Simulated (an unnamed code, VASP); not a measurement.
## AgBr: VASP beside the unnamed code

Wanted: the spread between two codes on one cell, functional and k mesh.

Program: the unnamed code. Level of theory: plane waves, with VASP 6.6.1 beside it; band structure at B3LYP with an exact-exchange share of 0.2. Results are calculated unless marked as measured.

The database entry behind the starting cell differs from later determinations by our own check (about 0.6 % short of the room-temperature cell), so it need not match the best structure at ambient conditions.

## Step 1: The starting structure

Symmetry: Fm-3m, No. 225, cubic system. Conventional cell: a = 5.740 Å, b = 5.740 Å, c = 5.740 Å, α = 90.00°, β = 90.00°, γ = 90.00°. Ag has 6 Br at 2.87 Å nearest. Nearest to Br lie 6 Ag at 2.87 Å. Farther neighbours and most contacts between anions are not listed.

Coordinates:

```cif
data_structure
_symmetry_space_group_name_H-M 'P 1'
_symmetry_Int_Tables_number 1
_cell_length_a 4.0590
_cell_length_b 4.0590
_cell_length_c 4.0590
_cell_angle_alpha 60.000
_cell_angle_beta 60.000
_cell_angle_gamma 60.000
_cell_volume 47.29
loop_
_atom_site_label
_atom_site_type_symbol
_atom_site_fract_x
_atom_site_fract_y
_atom_site_fract_z
_atom_site_occupancy
Ag1 Ag 0.00000 0.00000 0.00000 1
Br2 Br 0.50000 0.50000 0.50000 1
```

## Step 2: VASP: band structure, B3LYP with an exact-exchange share of 0.2

The same path points are solved in both programs, so levels can be compared one by one.

Lines of VASP's logs that name or quote its potential files are left out.

The run reads the wave functions of an earlier VASP run, which isn't shown here.

Input file INCAR:

```
SYSTEM = AgBr
PREC = Accurate
ENCUT = 400
EDIFF = 1E-06
NELM = 100
ISMEAR = 0
SIGMA = 0.02
LREAL = .FALSE.
ALGO = Normal
LHFCALC = .TRUE.
AEXX = 0.2
GGA = B3
AGGAX = 0.72
AGGAC = 0.81
ALDAC = 0.19
LASPH = .TRUE.
NBANDS = 15
PRECFOCK = Fast
HFRCUT = -1
LORBIT = 11
LWAVE = .FALSE.
LCHARG = .FALSE.
KPAR = 4
```

Input file POSCAR:

```
AgBr
1.0
    0.0000000000      2.8701500000      2.8701500000
    2.8701500000      0.0000000000      2.8701500000
    2.8701500000      2.8701500000      0.0000000000
Ag Br
1 1
Direct
    0.0000000000      0.0000000000      0.0000000000
    0.5000000000      0.5000000000      0.5000000000
```

Input file KPOINTS:

```
Automatic mesh
0
Gamma
4 4 4
0 0 0
```

Input file KPOINTS_OPT:

```
Line mode
6
Line-mode
Reciprocal
  0.00000000   0.00000000   0.00000000 GAMMA
  0.50000000   0.00000000   0.50000000 X

  0.50000000   0.00000000   0.50000000 X
  0.50000000   0.25000000   0.75000000 W

  0.50000000   0.25000000   0.75000000 W
  0.37500000   0.37500000   0.75000000 K

  0.37500000   0.37500000   0.75000000 K
  0.00000000   0.00000000   0.00000000 GAMMA

  0.00000000   0.00000000   0.00000000 GAMMA
  0.50000000   0.50000000   0.50000000 L

  0.50000000   0.50000000   0.50000000 L
  0.62500000   0.25000000   0.62500000 U

  0.62500000   0.25000000   0.62500000 U
  0.50000000   0.25000000   0.75000000 W

  0.50000000   0.25000000   0.75000000 W
  0.50000000   0.50000000   0.50000000 L

  0.50000000   0.50000000   0.50000000 L
  0.37500000   0.37500000   0.75000000 K

  0.62500000   0.25000000   0.62500000 U
  0.50000000   0.00000000   0.50000000 X
```

PAW data sets: Ag and Br (PBE family, release 64).

Started as:

```sh
> mpirun -np 4 vasp_std
```

Numbers of over 12 decimals in the logs are rounded to 6 here.

Output:

```text
[banner, memory and clock lines left out]
running    4 mpi-ranks, on    1 nodes
 distrk:  each k-point on    1 cores,    4 groups
 distr:  one band on    1 cores,    1 groups

 POSCAR found type information on POSCAR AgBr
 POSCAR found :  2 types and       2 ions
|                                                                             |
|               ----> ADVICE to this user running VASP <----                  |
|                                                                             |
|     You enforced a specific xc type in the INCAR file but a different       |
|     [... a line on the potential file left out ...]
|     I HOPE YOU KNOW WHAT YOU ARE DOING!                                     |
|                                                                             |

 LDA part: xc-table for (Slater(with rela. corr.)+VWN3), standard interpolation
 found WAVECAR, reading the header
 POSCAR, INCAR and KPOINTS ok, starting setup
 FFT: planning ... GRIDC
 FFT: planning ... GRID_SOFT
 FFT: planning ... GRID
 HFRCUT set to (new)   8.973152
 reading WAVECAR
 the WAVECAR file was read successfully
 initial charge from wavefunction
 entering main loop
       N       E                     dE             d eps       ncg     rms          rms(c)
DAV:   1    -0.560807261183E+01   -0.56081E+01   -0.30806E-01   240   0.624E+00    0.910E-01
DAV:   2    -0.561088050668E+01   -0.28079E-02   -0.40647E-02   240   0.202E+00    0.864E-01
DAV:   3    -0.560924647068E+01    0.16340E-02   -0.38048E-03   261   0.507E-01    0.557E-01
DAV:   4    -0.560916533767E+01    0.81133E-04   -0.71562E-04   247   0.178E-01    0.341E-01
DAV:   5    -0.560919123165E+01   -0.25894E-04   -0.72856E-05   268   0.561E-02    0.206E-01
DAV:   6    -0.560919577208E+01   -0.45404E-05   -0.55823E-06   261   0.201E-02    0.123E-01
DAV:   7    -0.560919680941E+01   -0.10373E-05   -0.18740E-06   245   0.143E-02    0.738E-02
DAV:   8    -0.560919747229E+01   -0.66288E-06   -0.98727E-07   190   0.977E-03
   1 F= -.56091975E+01 E0= -.56091975E+01  d E =-.186672E-31
 Start KPOINTS_OPT (optional k-point list driver)
k-point batch [1-8\60]
       N       E                     dE             ncg
DAV:   1     0.652169574709E+03   -0.22439E+04      248
DAV:   2    -0.201905717266E+03   -0.85408E+03      268
DAV:   3    -0.236230305671E+03   -0.34325E+02      296
DAV:   4    -0.236574642492E+03   -0.34434E+00      310
DAV:   5    -0.236576407087E+03   -0.17646E-02      317
DAV:   6    -0.236576423428E+03   -0.16341E-04      296
DAV:   7    -0.236576423651E+03   -0.22327E-06      232
[...]
k-point batch [57-60\60]
       N       E                     dE             ncg
DAV:   1     0.247019726021E+04   -0.20081E+04      136
DAV:   2     0.210318574832E+04   -0.36701E+03      169
DAV:   3     0.208978816698E+04   -0.13398E+02      134
DAV:   4     0.208966322560E+04   -0.12494E+00      169
DAV:   5     0.208966262542E+04   -0.60018E-03      148
DAV:   6     0.208966261982E+04   -0.56009E-05      148
DAV:   7     0.208966261975E+04   -0.75415E-07      116
```

Hardware: 4 MPI ranks of AMD EPYC 7R43 (Zen 3), shared host.

Parts of OUTCAR (step 2):

```text
ion  position               nearest neighbor table
   1  0.000  0.000  0.000-   2 2.87   2 2.87   2 2.87   2 2.87   2 2.87   2 2.87
   2  0.500  0.500  0.500-   1 2.87   1 2.87   1 2.87   1 2.87   1 2.87   1 2.87

  LATTYP: Found a face centered cubic cell.
 ALAT       =     5.7403000000

 Subroutine GETGRP returns: Found 48 space group operations
 (whereof 48 operations were pure point group operations)

The static configuration has the point symmetry O_h .

 Found      8 irreducible k-points:

   k-points           NKPTS =      8   k-points in BZ     NKDIM =     64   number of bands    NBANDS=     15

   dimension x,y,z NGX =    28 NGY =   28 NGZ =   28
   dimension x,y,z NGXF=    56 NGYF=   56 NGZF=   56

   ENCUT  =  400.0 eV  29.40 Ry    5.42 a.u.   6.62  6.62  6.62*2*pi/ulx,y,z

   NELECT =      18.0000    total number of electrons

 k-points in reciprocal lattice and weights: Automatic mesh
   0.00000000  0.00000000  0.00000000       0.016
   0.25000000  0.00000000  0.00000000       0.125
   0.50000000  0.00000000  0.00000000       0.062
   0.25000000  0.25000000  0.00000000       0.094
   0.50000000  0.25000000  0.00000000       0.375
  -0.25000000  0.25000000  0.00000000       0.188
   0.50000000  0.50000000  0.00000000       0.047
  -0.25000000  0.50000000  0.25000000       0.094

  exchange ACFDT corr.  =         0.00000000  see jH, gK, PRB 81, 115126

 average (electrostatic) potential at core
       1 -68.3955       2 -58.1330

 E-fermi :   2.9211

 k-point     1 :       0.0000    0.0000    0.0000
  band No.  band energies     occupation
    ...
      5      -0.5316      2.00000
      6      -0.5316      2.00000
      7       0.9307      2.00000
      8       0.9307      2.00000
      9       0.9307      2.00000
     10       5.1220      0.00000
     11      14.5797      0.00000
     12      14.5797      0.00000
     13      14.5797      0.00000
     14      15.9178      0.00000
    ...

 k-point     2 :       0.2500    0.0000    0.0000
  band No.  band energies     occupation
    ...
      5      -0.3868      2.00000
      6      -0.3868      2.00000
      7       0.1699      2.00000
      8       1.9888      2.00000
      9       1.9888      2.00000
     10       7.3493      0.00000
     11      11.7920      0.00000
     12      12.8491      0.00000
     13      12.8491      0.00000
     14      15.9546      0.00000
    ...

 k-point     3 :       0.5000    0.0000    0.0000
  band No.  band energies     occupation
    ...
      5      -0.2327      2.00000
      6      -0.2327      2.00000
      7       0.2410      2.00000
      8       2.7580      2.00000
      9       2.7580      2.00000
     10       8.2413      0.00000
     11      11.3306      0.00000
     12      11.3306      0.00000
     13      11.3307      0.00000
     14      17.1112      0.00000
    ...

  energy-cutoff  :      400.00
  volume of cell :       47.29
      direct lattice vectors                 reciprocal lattice vectors
     0.000000000  2.870150000  2.870150000    -0.174206923  0.174206923  0.174206923
     2.870150000  0.000000000  2.870150000     0.174206923 -0.174206923  0.174206923
     2.870150000  2.870150000  0.000000000     0.174206923  0.174206923 -0.174206923

 POSITION                                       TOTAL-FORCE (eV/Angst)
 -----------------------------------------------------------------------------------
      0.00000      0.00000      0.00000         0.000000     -0.000000      0.000000
      2.87015      2.87015      2.87015        -0.000000      0.000000     -0.000000
 -----------------------------------------------------------------------------------
    total drift:                               -0.000000     -0.000000     -0.000000

  FREE ENERGIE OF THE ION-ELECTRON SYSTEM (eV)
  ---------------------------------------------------
  free  energy   TOTEN  =        -5.6091974723 eV

  energy  without entropy=       -5.6091974723  energy(sigma->0) =       -5.60919747

 total charge
# of ion       s       p       d       tot
------------------------------------------
    1        0.207   0.145   9.421   9.774
    2        1.628   3.275   0.022   4.925
--------------------------------------------------
tot          1.836   3.420   9.443  14.699

[... 3 further parts left out ...]
```

The k-mesh is coarse for unscreened exact exchange, which converges slowly with it. Spin-orbit coupling is off here; it would split degenerate levels. The PAW data sets were made with PBE, which is usual practice but a small mismatch for other functionals.

(Continued in part 2 of 2.)

[Lines on the potential files, build, host, timing and source positions are cut from VASP's logs without a mark.]

[Logs are printed without paths, hosts, clocks, repeated set-up lines and the standing remarks that a program may print on its own settings, such as how far it seeks lower states.]

[Hosts, paths, dates, database ids (printed as entryN), source tags and the programs' standing remarks are cut or masked in the printed files.]
